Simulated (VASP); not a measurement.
VASP 6.6.1 run: CsGeBr₃

INCAR

```
LWAVE = .FALSE.
TIME = 0.2
NSW = 0
ISMEAR = -1
IBRION = -1
NELM = 100
NBANDS = 30
LASPH = .TRUE.
LREAL = Auto
PREC = Accurate
ISIF = 2
SIGMA = 0.02
LCHARG = .FALSE.
EDIFF = 1E-7
GGA = PE
ALGO = Damped
ENCUT = 520
```

KPOINTS

```
KPOINTS created by Atomic Simulation Environment
0
Gamma
4 4 4
0 0 0
```

POSCAR

```
Cs Ge Br
 1.0000000000000000
     4.1312781524915465    2.3851945534215475    3.2489305491122358
    -4.1312781524915465    2.3851945534215475    3.2489305491122358
     0.0000000000000000   -4.7703891068930950    3.2489305490755283
 Cs  Ge  Br
   1   1   3
Cartesian
 -0.0000000000000000 -0.0000000000000342  0.0066618673420391
  0.0000000000000001 -0.0000000000239656  4.6716371860576702
 -1.8805648542419096 -1.0857446248424163  3.3724435557283274
 -0.0000000000000000  2.1714892496329306  3.3724435557450363
  1.8805648542419096 -1.0857446248424163  3.3724435557283274
```

The recommended PBE PAW datasets give the neutral cell 44 valence electrons.

Command

```
mpirun -np 1 vasp_std
```

Q: Predict the outcome of this run.

A: It converged. Results: gap between bands v and c on the k mesh 1.64 eV; least direct gap on the k mesh 1.64 eV; pressure 0.5 GPa; largest force 0.26 eV/Å. Band v is the last that the valence electrons fill when counted band by band, and c is the next.

OSZICAR

```
N       E                     dE             d eps       ncg     rms           ort
DAV:   1     0.598088098391E+03    0.59809E+03   -0.16062E+04   390   0.196E+03
DAV:   2     0.202401800984E+03   -0.39569E+03   -0.37692E+03   390   0.494E+02
DAV:   3     0.515815351333E+02   -0.15082E+03   -0.14231E+03   390   0.224E+02
DAV:   4     0.575030726029E+01   -0.45831E+02   -0.44393E+02   390   0.144E+02
DAV:   5    -0.859167173146E+01   -0.14342E+02   -0.14091E+02   390   0.688E+01
SDA:   6    -0.825748173456E+01    0.33419E+00   -0.31492E+01   390   0.157E+02   0.000E+00
DMP:   7    -0.109707494111E+02   -0.27133E+01   -0.29083E+01   390   0.864E+01   0.114E+02
DMP:   8    -0.132691740491E+02   -0.22984E+01   -0.15986E+01   390   0.367E+01   0.831E+01
DMP:   9    -0.144748027332E+02   -0.12056E+01   -0.73796E+00   390   0.171E+01   0.380E+01
DMP:  10    -0.150406108221E+02   -0.56581E+00   -0.38656E+00   390   0.106E+01   0.168E+01
...
DMP:  28    -0.159350194841E+02   -0.62928E-05   -0.46919E-05   390   0.128E-04   0.206E-04
DMP:  29    -0.159350230223E+02   -0.35382E-05   -0.26965E-05   390   0.717E-05   0.121E-04
DMP:  30    -0.159350250659E+02   -0.20436E-05   -0.15869E-05   390   0.409E-05   0.740E-05
DMP:  31    -0.159350262776E+02   -0.12116E-05   -0.94889E-06   390   0.235E-05   0.461E-05
DMP:  32    -0.159350270096E+02   -0.73205E-06   -0.56663E-06   390   0.134E-05   0.288E-05
DMP:  33    -0.159350274522E+02   -0.44254E-06   -0.33154E-06   390   0.743E-06   0.176E-05
DMP:  34    -0.159350277148E+02   -0.26266E-06   -0.18859E-06   390   0.403E-06   0.104E-05
DMP:  35    -0.159350278667E+02   -0.15190E-06   -0.10460E-06   390   0.215E-06   0.592E-06
DMP:  36    -0.159350279520E+02   -0.85276E-07   -0.56540E-07   390   0.112E-06   0.328E-06
   1 F= -.15935028E+02 E0= -.15935028E+02  d E =-.873166E-12
```

Standard output (part)

```
POSCAR found type information on POSCAR CsGeBr
 POSCAR found :  3 types and       5 ions
|     You have a (more or less) 'small supercell' and for smaller cells       |
|     it is recommended to use the reciprocal-space projection scheme!        |
|     The real-space optimization is not efficient for small cells and it     |
|     is also less accurate ...                                               |
|     Therefore, set LREAL=.FALSE. in the INCAR file.                         |
 LDA part: xc-table for (Slater+PW92), standard interpolation
 POSCAR, INCAR and KPOINTS ok, starting setup
 WAVECAR not read
 entering main loop
 final diagonalization occupied
```

On sound settings PBE gives a gap of 1.64 eV on its mesh and a pressure of 0.5 GPa for the intended cell.

Timing: the VASP run behind this (5 atoms in its input) took 2.7 min (wall time) on one MPI rank of Intel Xeon Platinum 8488C. The host was shared with other jobs.
